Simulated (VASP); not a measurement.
# TaRu (Pm-3m) in VASP: a series of runs

Runs on TaRu. Level: PBEsol. Tasks: relaxation of cell and atoms, single point.

All numbers are computed with VASP 6.6.1; they aren't measurements. Logs are shortened: lines on timing, memory, paths and dates and some standing lists are left out, and cuts for length are marked.

### 1 The cell of the first run

It takes space group Pm-3m (No. 221, cubic). The conventional cell has a = 3.187 Å, b = 3.187 Å, c = 3.187 Å, α = 90.00°, β = 90.00°, γ = 90.00°. Within 3.6 Å of Ta (site symmetry m-3m) lie 8 Ru at 2.76 Å and 6 Ta at 3.19 Å. Ru (site symmetry m-3m) has 8 Ta at 2.76 Å and 6 Ru at 3.19 Å within 3.6 Å.

### 2 Relaxation of cell and atoms, PBEsol

Contents of INCAR:

```
PREC = Accurate
ENCUT = 500
EDIFF = 1E-7
ISMEAR = 0
SIGMA = 0.1
LREAL = F
LASPH = T
NELM = 120
ALGO = Normal
ISIF = 3
LWAVE = F
LCHARG = F
GGA = PS
IBRION = 2
NSW = 100
EDIFFG = -0.05
GGA_COMPAT = F
NELMIN = 4
```

Contents of KPOINTS:

```
regular mesh
0
Gamma
  6 6 6
```

Contents of POSCAR:

```
TaRu
1.0
    3.1870000000      0.0000000000      0.0000000000
    0.0000000000      3.1870000000      0.0000000000
    0.0000000000      0.0000000000      3.1870000000
Ta Ru
1 1
Direct
    0.5000000000      0.5000000000      0.5000000000
    0.0000000000      0.0000000000      0.0000000000
```

Potentials or basis: VASP PAW PBE potentials, release 64 (Ta_pv, Ru_pv).

Started as:

```sh
cat potpaw_PBE.64/Ta_pv/POTCAR potpaw_PBE.64/Ru_pv/POTCAR > POTCAR
mpirun -np 1 vasp_std > vasp.out
```

OUTCAR:

```text
PREC = Accurate
   ENCUT = 500
   EDIFF = 1E-7
   ISMEAR = 0
   LREAL = F
   LASPH = T
   NELM = 120
   ISIF = 3
   GGA = PS
   IBRION = 2
   NSW = 100
   EDIFFG = -0.05
   NELMIN = 4

 ion  position               nearest neighbor table
   1  0.500  0.500  0.500-   2 2.76   2 2.76   2 2.76   2 2.76   2 2.76   2 2.76   2 2.76   2 2.76

   2  0.000  0.000  0.000-   1 2.76   1 2.76   1 2.76   1 2.76   1 2.76   1 2.76   1 2.76   1 2.76

  LATTYP: Found a simple cubic cell.
 ALAT       =     3.1870000000

  Lattice vectors:

 A1 = (   3.1870000000,   0.0000000000,   0.0000000000)
 A2 = (   0.0000000000,   3.1870000000,   0.0000000000)
 A3 = (   0.0000000000,   0.0000000000,   3.1870000000)

Analysis of symmetry for initial positions (statically):
=====================================================================
 Subroutine PRICEL returns:
 Original cell was already a primitive cell.

 Routine SETGRP: Setting up the symmetry group for a
 simple cubic supercell.

 Subroutine GETGRP returns: Found 48 space group operations
 (whereof 48 operations were pure point group operations)
 out of a pool of 48 trial point group operations.

The static configuration has the point symmetry O_h .

Analysis of symmetry for dynamics (positions and initial velocities):
=====================================================================
 Subroutine PRICEL returns:
 Original cell was already a primitive cell.

 Routine SETGRP: Setting up the symmetry group for a
 simple cubic supercell.

 Subroutine GETGRP returns: Found 48 space group operations
 (whereof 48 operations were pure point group operations)
 out of a pool of 48 trial point group operations.

The dynamic configuration has the point symmetry O_h .

 Subroutine INISYM returns: Found 48 space group operations
 (whereof 48 operations are pure point group operations),
 and found     1 'primitive' translations

----------------------------------------------------------------------------------------

                                     Primitive cell

  volume of cell :      32.3703

  direct lattice vectors                    reciprocal lattice vectors
     3.187000000  0.000000000  0.000000000     0.313774710  0.000000000  0.000000000
     0.000000000  3.187000000  0.000000000     0.000000000  0.313774710  0.000000000
     0.000000000  0.000000000  3.187000000     0.000000000  0.000000000  0.313774710

  length of vectors
     3.187000000  3.187000000  3.187000000     0.313774710  0.313774710  0.313774710

  position of ions in fractional coordinates (direct lattice)
     0.500000000  0.500000000  0.500000000
     0.000000000  0.000000000  0.000000000

  ion indices of the primitive-cell ions
   primitive index   ion index
                 1           1
                 2           2

----------------------------------------------------------------------------------------

 KPOINTS: regular mesh

Automatic generation of k-mesh.
 Grid dimensions read from file:
 generate k-points for:    6    6    6

 Generating k-lattice:

  Cartesian coordinates                     Fractional coordinates (reciprocal lattice)
     0.052295785  0.000000000  0.000000000     0.166666667  0.000000000  0.000000000
     0.000000000  0.052295785  0.000000000     0.000000000  0.166666667  0.000000000
     0.000000000  0.000000000  0.052295785     0.000000000  0.000000000  0.166666667

  Length of vectors
     0.052295785  0.052295785  0.052295785

  Shift w.r.t. Gamma in fractional coordinates (k-lattice)
     0.000000000  0.000000000  0.000000000

 Subroutine IBZKPT returns following result:
 ===========================================

 Found     20 irreducible k-points:

 Following reciprocal coordinates:
            Coordinates               Weight
  0.000000  0.000000  0.000000      1.000000
  0.166667  0.000000  0.000000      6.000000
  0.333333  0.000000  0.000000      6.000000
  0.500000  0.000000  0.000000      3.000000
  0.166667  0.166667  0.000000     12.000000
  0.333333  0.166667  0.000000     24.000000
[... 12 lines left out ...]
  0.500000  0.500000  0.333333      6.000000
  0.500000  0.500000  0.500000      1.000000
   k-points           NKPTS =     20   k-points in BZ     NKDIM =     20   number of bands    NBANDS=     16
   number of dos      NEDOS =    301   number of ions     NIONS =      2
   total plane-waves  NPLWV =  13824
   dimension x,y,z NGX =    24 NGY =   24 NGZ =   24
   dimension x,y,z NGXF=    48 NGYF=   48 NGZF=   48
   ions per type =               1   1
   NGX,Y,Z   is equivalent  to a cutoff of  12.52, 12.52, 12.52 a.u.
   NGXF,Y,Z  is equivalent  to a cutoff of  25.04, 25.04, 25.04 a.u.
 SYSTEM =  unknown system
   PREC   = accura    normal or accurate (medium, high low for compatibility)
   ISTART =      0    job   : 0-new  1-cont  2-samecut
   ICHARG =      2    charge: 1-file 2-atom 10-const
   ISPIN  =      1    spin polarized calculation?
   LNONCOLLINEAR =      F non collinear calculations
   LSORBIT =      F    spin-orbit coupling
   LASPH  =      T    aspherical Exc in radial PAW
   ENCUT  =  500.0 eV  36.75 Ry    6.06 a.u.   5.81  5.81  5.81*2*pi/ulx,y,z
   NELM   =    120;   NELMIN=  4; NELMDL= -5     # of ELM steps
   EDIFF  = 0.1E-06   stopping-criterion for ELM
   LREAL  =      F    real-space projection
   EDIFFG = -.5E-01   stopping-criterion for IOM
   NSW    =    100    number of steps for IOM
   IBRION =      2    ionic relax: 0-MD 1-quasi-New 2-CG
   NFREE  =      1    steps in history (QN), initial steepest desc. (CG)
   ISIF   =      3    stress and relaxation
   ISYM   =      2    0-nonsym 1-usesym 2-fastsym
   POTIM  = 0.5000    time-step for ionic-motion
   TEBEG  =    0.0;   TEEND  =   0.0 temperature during run
   PSTRESS=    0.0 pullay stress
   NELECT =      25.0000    total number of electrons
   NUPDOWN=      -1.0000    fix difference up-down
   EMIN   =  10.00;   EMAX   =-10.00  energy-range for DOS
   EFERMI =   0.00;   METHOD = LEGACY
   ISMEAR =     0;   SIGMA  =   0.10  broadening in eV -4-tet -1-fermi 0-gaus
   EFERMI_NEDOS =   21; number of points for ismear=-14 and -15
   IALGO  =     38    algorithm
   IMIX   =      4    mixing-type and parameters
     AMIX     =   0.40;   BMIX     =  1.00
     AMIX_MAG =   1.60;   BMIX_MAG =  1.00
  volume/ion in A,a.u.               =      16.19       109.22
  Fermi-wavevector in a.u.,A,eV,Ry     =   1.502010  2.838387 30.695199  2.256033
  Thomas-Fermi vector in A             =   2.613306
   LORBIT       =      0    0 simple, 1 ext, 2 COOP (PROOUT), +10 PAW based schemes
   GGA     = PS    functional components
   LHFCALC =     F    Hartree Fock is set to
   AEXX    =    0.0000 exact exchange contribution
   IVDW    =     0    specifies the selected vdW correction
   LEPSILON=     F    determine dielectric tensor
   LRPA    =     F    only Hartree local field effects (RPA)
 conjugate gradient relaxation of ions
 non-spin polarized calculation
 Gauss-broadening in eV      SIGMA  =   0.10
  energy-cutoff  :      500.00
  volume of cell :       32.37
 maximum number of plane-waves:       840
 NGX is ok and might be reduce to    24
   NGX = 11   NGY = 11   NGZ = 11

--------------------------------------- Ionic step        1  -------------------------------------------

 number of electron      24.9999993 magnetization

 Free energy of the ion-electron system (eV)
  ---------------------------------------------------
  ext. energy  EPLUGINS =         0.00000000
  ---------------------------------------------------
  free energy    TOTEN  =       -23.19112047 eV

  energy without entropy =      -23.17268863  energy(sigma->0) =      -23.18190455

------------------------ aborting loop because EDIFF is reached ----------------------------------------

  FORCE on cell =-STRESS in cart. coord.  units (eV):
  Direction    XX          YY          ZZ          XY          YZ          ZX
  --------------------------------------------------------------------------------------
  -------------------------------------------------------------------------------------
  Total       -2.2154545     -2.2154545     -2.2154545     -0.0000000     -0.0000000     -0.0000000
  in kB     -109.6546929   -109.6546929   -109.6546929     -0.0000000     -0.0000000     -0.0000000
  external PRESSURE =    -109.6546929 kB  Pullay stress =       0.0000000 kB
[... 21 lines left out ...]
  energy  without entropy=      -23.1726886253  energy(sigma->0) =      -23.18190455

--------------------------------------- Ionic step        2  -------------------------------------------

 number of electron      24.9999995 magnetization

 E-fermi :  11.3783     XC(G=0): -14.2100

 val. band max:       11.3656695757   @ k =   0.5000   0.3333   0.0000
 cond. band min:      11.4133509147   @ k =   0.5000   0.3333   0.3333
 fundamental gap:      0.0476813390
 Fermi energy:        11.3783102232

 k-point     1 :       0.0000    0.0000    0.0000
  band No.  band energies     occupation
      1     -32.0913      2.00000
      2     -32.0913      2.00000
      3     -32.0913      2.00000
      4     -23.2603      2.00000
      5     -23.2603      2.00000
      6     -23.2603      2.00000
[... 8 lines left out ...]
     15      16.3838      0.00000
     16      16.3838      0.00000
[... 428 lines left out ...]
  energy  without entropy=      -23.2240900873  energy(sigma->0) =      -23.23233737

--------------------------------------- Ionic step        4  -------------------------------------------

 number of electron      24.9999992 magnetization

 Free energy of the ion-electron system (eV)
  ---------------------------------------------------
  ext. energy  EPLUGINS =         0.00000000
  ---------------------------------------------------
  free energy    TOTEN  =       -23.24070253 eV

  energy without entropy =      -23.22428837  energy(sigma->0) =      -23.23249545

 E-fermi :   9.6521     XC(G=0): -13.5115

 val. band max:        9.6480780882   @ k =   0.5000   0.0000   0.0000
 cond. band min:       9.7278457749   @ k =   0.5000   0.5000   0.3333
 fundamental gap:      0.0797676867
 Fermi energy:         9.6520988732

 k-point     1 :       0.0000    0.0000    0.0000
  band No.  band energies     occupation
      1     -33.5026      2.00000
      2     -33.5026      2.00000
      3     -33.5026      2.00000
      4     -25.2029      2.00000
      5     -25.2029      2.00000
      6     -25.2029      2.00000
[... 8 lines left out ...]
     15      13.9429      0.00000
     16      13.9429      0.00000
[... 388 lines left out ...]
  FREE ENERGIE OF THE ION-ELECTRON SYSTEM (eV)
  ---------------------------------------------------
  free  energy   TOTEN  =       -23.2407025341 eV

  energy  without entropy=      -23.2242883697  energy(sigma->0) =      -23.23249545

 reached required accuracy - stopping structural energy minimisation
```

Wall time 55 s (1 thread of Intel Xeon 8481C, shared host); peak memory 0.14 GiB.

Results:

- Free energy: -23.2407 eV
- Relaxed volume: 15.50 Å³/atom
- Relaxed cell: a = 3.141 Å, b = 3.141 Å, c = 3.141 Å, α = 90.00°, β = 90.00°, γ = 90.00°
- Space group after relaxing (to 0.1 Å): Pm-3m (No. 221)
- Energy gained by relaxing: 24.8 meV/atom
- Ionic steps: 4
- Pressure after relaxing: -0.1 GPa
- Band gap on the k mesh: zero (an odd number of electrons rules out a gap without spin polarisation)

The path:
| step | energy change (eV) | largest force (eV/Å) | pressure (GPa) | volume (Å³) |
| --- | --- | --- | --- | --- |
| 1 | 0.0000 | 0.0000 | -10.97 | 32.37 |
| 2 | 0.3804 | 0.0000 | 43.56 | 27.45 |
| 3 | -0.0495 | 0.0000 | -0.58 | 31.05 |
| 4 | -0.0496 | 0.0000 | -0.09 | 30.99 |

Final structure:
```xyz
2
Lattice="3.1410 0.0000 0.0000 0.0000 3.1410 0.0000 0.0000 0.0000 3.1410" Properties=species:S:1:pos:R:3 pbc="T T T"
Ta    1.5705    1.5705    1.5705
Ru    0.0000    0.0000    0.0000
```

Caveat: the PAW data sets were made with another functional, which shifts forces and pressure a little; spin-orbit coupling is left out, which moves the levels of the heavy elements.

### 3 Single point, PBEsol

Contents of INCAR:

```
PREC     = Accurate       # precision mode
ENCUT    = 500            # plane-wave cutoff, eV
EDIFF    = 1E-6           # SCF threshold, eV
ISMEAR   = 0              # smearing method
SIGMA    = 0.1            # smearing width, eV
LREAL    = False          # projectors in reciprocal space
LASPH    = True           # aspherical terms in the spheres
NELM     = 120            # most SCF steps
ALGO     = Normal         # electronic algorithm
ISIF     = 2              # what is computed and relaxed
LWAVE    = False          # write WAVECAR
LCHARG   = True           # write CHGCAR
GGA      = PS             # functional
LELF     = True           # ELF
LVHAR    = True         
NBANDS   = 20             # bands
GGA_COMPAT= False
```

KPOINTS is that of step 2.

POSCAR is that of step 2.

Potentials or basis: VASP PAW PBE potentials, release 64 (Ta_pv, Ru_pv).

Started as:

```sh
cat potpaw_PBE.64/Ta_pv/POTCAR potpaw_PBE.64/Ru_pv/POTCAR > POTCAR
mpirun -np 1 vasp_std > vasp.out
```

Wall time 9.6 s (1 thread of Intel Xeon 8481C, shared host); peak memory 0.14 GiB.

Results (log left out):

* Free energy: -23.1911 eV
* Pressure: -11.0 GPa
* Band gap on the k mesh: zero (an odd number of electrons rules out a gap without spin polarisation)

Levels at points of the mesh, in eV from the Fermi level:
| k point | band 9 | band 10 | band 11 | band 12 | band 13 | band 14 | band 15 | band 16 | band 17 | band 18 |
| --- | --- | --- | --- | --- | --- | --- | --- | --- | --- | --- |
| (0.00, 0.00, 0.00) | -5.76 | -2.28 | -2.28 | -2.28 | 1.04 | 1.04 | 4.05 | 4.05 | 4.05 | 7.99 |
| (0.50, 0.00, 0.00) | -3.76 | -2.28 | -2.28 | -2.27 | -1.31 | 0.03 | 0.03 | 0.82 | 2.31 | 4.36 |
| (0.50, 0.50, 0.00) | -3.95 | -3.95 | -0.32 | 0.12 | 0.55 | 0.55 | 1.65 | 4.08 | 4.32 | 4.32 |
| (0.50, 0.50, 0.50) | -3.66 | -2.87 | -2.87 | -2.87 | -0.24 | -0.24 | 4.25 | 4.25 | 6.97 | 7.57 |

Caveat: the cell stands under tension; the PAW data sets were made with another functional, which shifts forces and pressure a little; spin-orbit coupling is left out, which moves the levels of the heavy elements.

The gap in the log of VASP goes by the Fermi energy; the results here count the filled bands.